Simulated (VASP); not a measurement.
**IrO2 (rutile): computed properties**

Calculation: r2SCAN meta-GGA, VASP's PBE PAW potentials (set 64) (plane waves; VASP).

| Quantity | Value |
|---|---|
| space group | P4_2/mnm (136) |
| cell | a = 4.5060 Å, b = 4.5060 Å, c = 3.1780 Å, α = 90.00°, β = 90.00°, γ = 90.00° |
| volume per atom | 10.75 Å³/atom |
| band gap (over mesh and band path) | none (metal, semimetal or under 0.01 eV) |
| density | 11.54 g/cm³ |

Space group P4₂/mnm (No. 136); a = b = 4.5060 Å, c = 3.1780 Å, α = β = γ = 90.00°

| atom | site | symmetry | x | y | z |
|---|---|---|---|---|---|
| Ir | 2a | m.mm | 0.0000 | 0.0000 | 0.0000 |
| O | 4f | m.2m | 0.3086 | 0.3086 | 0.0000 |

Measured: a 4.505 Å (computed value off by +0.0 %), c 3.159 Å (computed value off by +0.6 %), as given by Zenji Hiroi, Progress in Solid State Chemistry (2015), arXiv:1503.02262. The calculation is for a static lattice, while the measured a, c hold thermal and zero-point effects, which are part of the difference. Unless said otherwise, spin-orbit coupling is left out, though it shifts the bands of the heavy elements here.

The compound is IrO2 in the rutile structure. It was relaxed first. Symmetry was kept, so distortions that lower it aren't found.
